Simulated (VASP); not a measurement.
## AlSbPt6: free energy less that at the narrowest width against gaussian width σ, fitted and tested on a withheld row

System: AlSbPt6, 6 Pt, 1 Sb and 1 Al in the cell, space group P4/mmm. It takes the structure of a Materials Project entry for AlPt3 (space group 221 there), with some of its atoms replaced by other elements, volume scaled by an estimate. From the study “AlSbPt6: convergence with the number of MPI ranks and smearing”.

Method: convergence of r2SCAN results with the smearing; plane waves and PAW; invented cell (VASP 6.6.1). Going from 1 ranks to 8 ranks shortens the run by a factor of 5.8; on a shared host such times are rough.

One cell and one 4×4×6 mesh.

Computed values, one withheld:

```csv
Gaussian width σ (eV),free energy less that at the narrowest width (meV/atom)
0.01,0.00
0.05,-0.14
0.1,-0.69
0.2,?
0.5,-25.59
```

Q: Choose a law, fit it, and give the withheld free energy less that at the narrowest width (gaussian width σ = 0.2 eV).

**Law.** In a metal whose density of states N is smooth at the Fermi level, smearing lowers the free energy by N σ²/4; the slope and curvature of N add a term in σ⁴, so the fit is a parabola in s = σ². In symbols, F = c0 + c1 s + c2 s², with free energy less that at the narrowest width in meV/atom.

**Fit.** Least squares on 4 rows gives c0 = 0.01837, c1 = -69.1229 and c2 = -133.243.

```
Gaussian width σ (eV)         s  computed      fit  computed − fit
                 0.01  1.000e-4      0.00    0.011          -0.011
                 0.05    0.0025     -0.14   -0.155           0.015
                  0.1      0.01     -0.69   -0.686          -0.004
                  0.5      0.25    -25.59  -25.590           0.000
```

The linear term gives N = 0.28 states per eV and atom, an average over the width; on a finite mesh the narrowest widths see single levels, not a smooth N.

**Prediction.** At gaussian width σ = 0.2 eV, s = 0.04, so the law predicts -2.960 meV/atom. The computed value is -3.44 meV/atom, 0.480 below the prediction. The row lies between fitted rows, so this is an interpolation.

So the prediction fails: the law follows the fitted rows but not this one.

Wall times in the study that this comes from, which may hold more runs than are used here (VASP, SCF, r2SCAN, AlSbPt6, 8 atoms, k-mesh 4×4×6, cutoff 400 eV), on shared hosts:

| hardware | runs | wall time |
| --- | --- | --- |
| 1 MPI rank of AMD EPYC 7R43 (Zen 3) | 1 | 5.2 min |
| 2 MPI ranks of AMD EPYC 7R43 (Zen 3) | 1 | 2.8 min |
| 4 MPI ranks of AMD EPYC 7R43 (Zen 3) | 1 | 90 s |
| 8 MPI ranks of AMD EPYC 7R43 (Zen 3) | 12 | 53 to 60 s each |

[Lines on the potential files, build, host, timing and source positions are cut from VASP's logs without a mark.]

[Logs are printed without paths, hosts, clocks, repeated set-up lines and the standing remarks that a program may print on its own settings, such as how far it seeks lower states.]

[Hosts, paths, dates, database ids (printed as entryN), source tags and the programs' standing remarks are cut or masked in the printed files.]

[A measured line is paired with the nearest computed mode of its activity, which favours agreement.]

[In band tables of VASP the shares of atoms and orbitals are scaled to a sum of 1 inside the atoms' spheres.]
